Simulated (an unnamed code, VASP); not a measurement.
# CrBr2: VASP beside the unnamed code, part 2 of 2

One calculation is typed for both programs; each brings its own data sets and cutoff. How far apart do they land?

VASP 6.6.1 and the unnamed code.

So far. Step 2 (VASP: single point, PBE, DFT+U): The run ends at a pressure of 1.20 GPa, with forces up to 0.27 eV/Å.

## Step 3: unnamed code: single point, PBE, DFT+U

Level of this step: the unnamed code beside VASP: Kohn-Sham DFT, plane waves, PBE, DFT+U (unnamed code).

The unnamed code runs on its default PAW (the set named soft_2) files.

The same cell, functional, mesh and smearing now go to the unnamed code, which takes its cutoff from its data sets.

The input, input.yaml:

```yaml
crystal:
  lattice:
    - [3.744669, -1.831055, 0.0]
    - [7.489338, 3.66211, 0.0]
    - [-0.726847, 0.0, 6.465946]
  atoms:
    - { symbol: Cr, position: [0.0, 0.0, 0.0], spin: 3.0 }
    - { symbol: Cr, position: [0.0, 0.5, 0.0], spin: -3.0 }
    - { symbol: Br, position: [0.645774, 0.322887, 0.233228] }
    - { symbol: Br, position: [0.645774, 0.822887, 0.233228] }
    - { symbol: Br, position: [0.354226, 0.177113, 0.766772] }
    - { symbol: Br, position: [0.354226, 0.677113, 0.766772] }
hamiltonian:
  xc: pbe
  pseudopotentials: { kind: paw }
  hubbard: { sites: [{ species: Cr, l: d, u_eff: 3.5 }] }
magnetization:
  spin_polarized: true
kpoints:
  mp_grid: { grid: [10, 5, 6] }
scf:
  occupations: { method: fermi_dirac, width: 0.05 }
  n_extra_bands: 10
output:
  forces: true
  stress: true
  eigenvalues: true
  write_density: true
  write_potential: true
  elf: true
  volumetric_format: npy
```

Launch:

```sh
$ dft run input.yaml --threads 4 --pin off --max-ram 9216MiB --backend cpu --events-out ev --progress --plain --runs-dir out
```

Numbers of over 12 decimals in the logs are rounded to 6 here.

Output:

```text
Cr: projections on atomic orbitals take those of the free atom [Ne] 3s2 3p6 3d5 4s1, of charge +0.00 (hamiltonian.pseudopotentials.projection_atoms); the dataset's partial waves leave at most 7.0e-7 of an orbital's norm unspanned inside its sphere
Br: projections on atomic orbitals take those of the free atom [Ar 3d10] 4s2 4p5, of charge +0.00 (hamiltonian.pseudopotentials.projection_atoms); the dataset's partial waves leave at most 2.8e-6 of an orbital's norm unspanned inside its sphere
scf.n_extra_bands = 10 over 28 filled bands (N_el = 56.0): the run solves 38 bands
Engine: dft, aarch64-unknown-linux-gnu
Pseudopotentials: kind: paw
Pseudopotential: Cr, paw, valence charge 14, recommended cutoff 420 eV (normal), Cr.paw
Pseudopotential: Br, paw, valence charge 7, recommended cutoff 420 eV (normal), Br.paw
Functional definition: PBE
  parameter kappa = 0.804
  parameter beta = 0.066725
  exchange = pbe_x(kappa = kappa, mu = beta*pi^2/3)
  correlation = pbe_c(beta = beta)
Crystal: 6 atoms, lattice volume = 177.340 Å³
Basis set: ecut = 420 eV, 3447 PW (Γ), exchange–correlation on 60×120×90 points (8 copies of the dense FFT grid, shifted against one another)
Bands: 38, of which v1, the nominal top of the filled ones, is band 28 counted from 1 (27 counted from 0)
Symmetry: 2 space group operations
Space group: P-1 (ITA 2), of the structure as read, at distance tolerance 5.6e-5 Å
Magnetic group: BNS 2.7 (UNI 7), of the structure as read, at distance tolerance 5.6e-5 Å
k-points: 152 of 300
Non-local potential: Cr, projectors of the file, l = 0: 3, l = 1: 2, l = 2: 3, l = 3: 1
Non-local potential: Br, projectors of the file, l = 0: 2, l = 1: 2, l = 2: 2
PAW form: soft (Blöchl's): semilocal exchange-correlation on the pseudo side does not see the compensation charge
PAW one-centre angular grid: Cr, 590 points (default); XC on 64 Gauss nodes
PAW one-centre angular grid: Br, 110 points (default); XC on 64 Gauss nodes
Initial density: superposition of atomic densities (chi_scale 0.1, normalization cell, long waves kept (reshape's long-wave potential 0.18 eV rms))
Starting moments: Σ|m| = 6 μB on 2 of 6 sites
Starting magnetic order: antiferromagnet; a translation exchanges its spin sublattices: spin-degenerate at every k-point
Initial wavefunctions: pseudopotential atomic-orbital guess
Functional: x = pbe(κ = 0.804, μ = 0.219515), c = pbe(β = 0.066725)
SCF iter   1: F=—  HF=-17890.785242 eV  |F-HF|=—  |Δ(HF+E_count)|=         —  Δρ=5.47e-2 (↑5.47e-2 ↓5.47e-2)  dr2=2.18e1  dr2_m=2.17e0  M=0.000 μB ∫|m|=8.899 μB  β_m=1.00  ethr=3.10e-3  ⟨swp⟩=8.3  Hψ=26981  notcnv=0  defer=17
preconditioner: auto → Resta (q_TF=auto, 2.251 Å⁻¹)  ε∞=5.6  [insulator: Δε(μ)=0.507 eV  Ē_g=8.212 eV  σ=0.050 eV  W_gap=0.99  n_scr=38 (ndim 8)  ℏωp=17.6 eV  f_vac=0.077  D(μ)=0.02/eV (n_scr^D=0)  ε∞_Penn≈5.6]
spin=Collinear: Resta preconditioning applied to the charge; magnetization (m = ρ↑ − ρ↓) channel mixes plain (no charge-response kernel on spin).
SCF iter   2: F=—  HF=-17888.480601 eV  |F-HF|=—  |Δ(HF+E_count)|=    2.30e0  Δρ=1.33e-2 (↑1.33e-2 ↓1.33e-2)  dr2=1.64e0  dr2_m=9.17e-2  M=0.000 μB ∫|m|=8.879 μB  β_m=1.00  ethr=3.10e-3  ⟨swp⟩=3.2  Hψ=13141  notcnv=0  defer=569
SCF iter   3: F=—  HF=-17889.176894 eV  |F-HF|=—  |Δ(HF+E_count)|=   6.96e-1  Δρ=8.78e-3 (↑8.78e-3 ↓8.78e-3)  dr2=6.19e-1  dr2_m=1.20e-2  M=0.000 μB ∫|m|=8.841 μB  β_m=1.00  ethr=2.93e-3  ⟨swp⟩=2.1  Hψ=6432  notcnv=0  defer=564
SCF iter   4: F=—  HF=-17889.479016 eV  |F-HF|=—  |Δ(HF+E_count)|=   3.02e-1  Δρ=2.55e-3 (↑2.55e-3 ↓2.55e-3)  dr2=3.89e-2  dr2_m=2.79e-3  M=0.000 μB ∫|m|=8.823 μB  β_m=0.30  ethr=1.10e-3  ⟨swp⟩=2.7  Hψ=10759  notcnv=0  defer=542
Mixer restart at iter 4: flushing history
spin-set hold released at iteration 4 (site moments contracting): the magnetisation degrees of freedom join the quasi-Newton model from the next iteration; the mixer history was flushed
SCF iter   5: F=—  HF=-17889.687569 eV  |F-HF|=—  |Δ(HF+E_count)|=   2.09e-1  Δρ=2.24e-3 (↑2.24e-3 ↓2.24e-3)  dr2=3.74e-2  dr2_m=1.68e-3  M=0.000 μB ∫|m|=8.752 μB  β_m=0.65  ethr=6.94e-5  ⟨swp⟩=3.2  Hψ=11335  notcnv=0  defer=413
SCF iter   6: F=—  HF=-17889.952839 eV  |F-HF|=—  |Δ(HF+E_count)|=   2.65e-1  Δρ=2.80e-3 (↑2.80e-3 ↓2.80e-3)  dr2=2.83e-2  dr2_m=3.64e-3  M=0.000 μB ∫|m|=8.648 μB  β_m=0.59  ethr=6.68e-5  ⟨swp⟩=3.0  Hψ=10905  notcnv=0  defer=413
SCF iter   7: F=—  HF=-17889.951995 eV  |F-HF|=—  |Δ(HF+E_count)|=   8.43e-4  Δρ=6.90e-4 (↑6.90e-4 ↓6.90e-4)  dr2=1.33e-3  dr2_m=5.04e-4  M=0.000 μB ∫|m|=8.581 μB  β_m=0.80  ethr=5.05e-5  ⟨swp⟩=2.3  Hψ=12146  notcnv=0  defer=382
SCF iter   8: F=—  HF=-17889.954375 eV  |F-HF|=—  |Δ(HF+E_count)|=   2.38e-3  Δρ=1.97e-4 (↑1.97e-4 ↓1.97e-4)  dr2=1.21e-4  dr2_m=4.65e-5  M=0.000 μB ∫|m|=8.555 μB  β_m=0.90  ethr=2.38e-6  ⟨swp⟩=2.0  Hψ=9037  notcnv=0  defer=382
SCF iter   9: F=—  HF=-17889.954680 eV  |F-HF|=—  |Δ(HF+E_count)|=   3.05e-4  Δρ=4.36e-5 (↑4.36e-5 ↓4.36e-5)  dr2=8.32e-6  dr2_m=1.51e-6  M=0.000 μB ∫|m|=8.542 μB  β_m=0.95  ethr=2.16e-7  ⟨swp⟩=2.0  Hψ=9498  notcnv=0  defer=382
SCF iter  10: F=—  HF=-17889.954692 eV  |F-HF|=—  |Δ(HF+E_count)|=   1.18e-5  Δρ=9.42e-6 (↑9.42e-6 ↓9.42e-6)  dr2=9.24e-7  dr2_m=1.32e-8  M=0.000 μB ∫|m|=8.542 μB  β_m=0.97  ethr=1.49e-8  ⟨swp⟩=2.0  Hψ=8612  notcnv=0  defer=382
SCF iter  11: F=—  HF=-17889.954694 eV  |F-HF|=—  |Δ(HF+E_count)|=   1.63e-6  Δρ=6.86e-6 (↑6.86e-6 ↓6.86e-6)  dr2=3.06e-7  dr2_m=2.63e-8  M=0.000 μB ∫|m|=8.542 μB  β_m=0.99  ethr=1.65e-9  ⟨swp⟩=2.7  Hψ=9334  notcnv=0  defer=382
SCF iter  12: F=-17889.954694 eV  HF=-17889.954694 eV  |F-HF|=1.12e-8  |Δ(HF+E_count)|=   1.22e-7  Δρ=2.50e-6 (↑2.50e-6 ↓2.50e-6)  dr2=2.39e-8  dr2_m=4.32e-9  M=0.000 μB ∫|m|=8.542 μB  ethr=1.79e-10  ⟨swp⟩=16.2  Hψ=44049  notcnv=0
SCF 1 converged in 12 iterations: F = -17889.954694 eV  dr2 = 2.39e-8
  greatest PAW one-centre occupation: 1.000 electrons in one spin orbital (limit 2), on the Cr atom at site 1 (counted from 0), in its partial waves of l = 0
SCF converged after 12 iterations
Magnetization: 0.0000 μB (28.0000 up, 28.0000 down)
Absolute magnetization: 8.5324 μB (∫|ρ↑−ρ↓|, with the PAW one-centre terms)
Spin contamination: 4.0867 ħ² per cell (⟨S²⟩ above its minimum at these occupations)
Per-site moments (μB) at R_I (Å): [(3.577083, 1.049847), (-3.577083, 1.049847), (-0.00920093, 1.049847), (0.00920093, 1.049847), (0.00920093, 1.049847), (-0.00920093, 1.049847)]
Free energy (F): -17889.954694 eV
Harris-Foulkes:  -17889.954694 eV  (|F-HF|=1.12e-8)
Internal energy: -17889.954694 eV  (E = F + TS)
E sigma→0 (E₀):  -17889.954694 eV
Fermi energy:    4.342213 eV
--- Per-component energies (eV) ---
  E_band       = -766.978134
  E_kinetic    = 1213.670860
  E_local      = -6307.504386  (includes V_loc(G=0)·N_el)
  E_nonlocal   = 453.235955
  E_hartree    = 2593.713649
  E_xc         = -1331.159050
  E_vxc        = -762.030558  (∫ρ·V_xc dr)
  E_hubbard    = 1.941145  (on-site DFT+U / exact-exchange correction)
  E_vhub       = -12.355238  (the Hubbard potential's part of the band-sum identity)
  E_paw        = -11387.180941  (= ΣΔE_a)
  E_vpaw       = -539.409310  (= ΣTr[D̂ρ^β])
  E_aug_tail   = 0.000703  (compensation charges beyond the density's cutoff)
  E_ewald      = -3126.672629
  E_smearing   = -0.000000  (= −TS)
  E_closure    = -0.000000  (closes the sum)
  Σ components = -17889.954694   (vs F -17889.954694, Δ=0.00e0)
--- Forces (eV/Å), atoms counted from 1 ---
  atom   1  Cr     0.00000000     0.00000000     0.00000000
  atom   2  Cr     0.00000000     0.00000000     0.00000000
  atom   3  Br     0.11197777    -0.00316777     0.15510726
  atom   4  Br     0.11197777    -0.00316777     0.15510726
  atom   5  Br    -0.11197777     0.00316777    -0.15510726
  atom   6  Br    -0.11197777     0.00316777    -0.15510726
  max |Σ_I F_I| component: 1.39e-17 eV/Å
--- Stress (GPa, compression-positive) ---
        0.645214      -0.068898       0.650999
       -0.068906       1.466372      -0.018725
        0.650996      -0.018714       1.452178
  P = ⅓ Tr σ = 1.1879 GPa (11.879 kbar)
--- Band table (eV; the first three rows and the last of 304) ---
  k-point 0 ↑: bands = [... 24 lower, 2.3524, 2.4359, 2.5241, 3.2754, 5.7805, 7.1224, 8.0017, 8.0034, ... 6 higher]
  k-point 1 ↑: bands = [... 24 lower, 2.3217, 2.3495, 2.5182, 3.2727, 5.7977, 7.2986, 8.0122, 8.0391, ... 6 higher]
  k-point 2 ↑: bands = [... 24 lower, 2.2909, 2.3154, 2.4932, 3.2649, 5.8262, 7.5613, 8.0351, 8.1263, ... 6 higher]
  k-point 151 ↓: bands = [... 24 lower, 1.9359, 2.2264, 2.3317, 3.2225, 5.4606, 7.7767, 8.1226, 8.3764, ... 6 higher]
Occupation matrices written to <dir>
```

Elapsed: 31 s, on 4 threads of Arm Neoverse V1, shared host; peak memory 1.9 GiB; 2 min of CPU time.

The column dr2 measures how far the density is from self-consistency, as an energy; F and HF (Harris–Foulkes) agree once it is small.

The run ends at a pressure of 1.19 GPa, with forces up to 0.19 eV/Å.

## Step 4: Differences

Known differences besides the PAW data sets themselves: U acts on the PAW sphere in VASP and on atomic orbitals in the unnamed code, so only states and trends compare; the data sets hold 56 valence electrons in the unnamed code (default PAW (the set named soft_2) files) and 52 in VASP; the cutoff is 420 eV in the unnamed code and 350 eV in VASP; site moments are counted in spheres of each program's own size. Total energies have different zeros and are not compared.

The two programs side by side:

```csv
quantity,unnamed code,VASP,difference
pressure (GPa),1.19,1.20,-0.01
gap on the k mesh (eV),2.060,2.304,-0.244
moment on Cr1 (μB),3.58,3.79,-0.21
moment on Cr2 (μB),-3.58,-3.79,+0.21
```

Forces (eV/Å; atoms numbered as in POSCAR):

```csv
atom,"unnamed code x, y, z","VASP x, y, z"
Cr1,"0.000, 0.000, 0.000","0.000, 0.000, 0.000"
Cr2,"0.000, 0.000, 0.000","0.000, 0.000, 0.000"
Br3,"0.112, -0.003, 0.155","0.171, -0.003, 0.211"
Br4,"0.112, -0.003, 0.155","0.171, -0.003, 0.211"
Br5,"-0.112, 0.003, -0.155","-0.171, 0.003, -0.211"
Br6,"-0.112, 0.003, -0.155","-0.171, 0.003, -0.211"
```

The forces differ by 39 meV/Å r.m.s., which is 30.1 % of the r.m.s. force of 0.13 eV/Å (both taken over all components). The unnamed code's pressure holds a Pulay correction of 0.02 GPa; VASP's holds none.

## Step 5: Summary of results

```yaml
difference_in_moment_on_cr1_single_point_pbe_dft_u: -0.21 μB
```

What this shows: The difference in moment on Cr1 is -0.21 μB (single point, PBE, DFT+U). How closely two codes agree says nothing of how well the functional describes the real material.

[Lines on the potential files, build, host, timing and source positions are cut from VASP's logs without a mark.]

[Logs are printed without paths, hosts, clocks, repeated set-up lines and the standing remarks that a program may print on its own settings, such as how far it seeks lower states.]

[Hosts, paths, dates, database ids (printed as entryN), source tags and the programs' standing remarks are cut or masked in the printed files.]
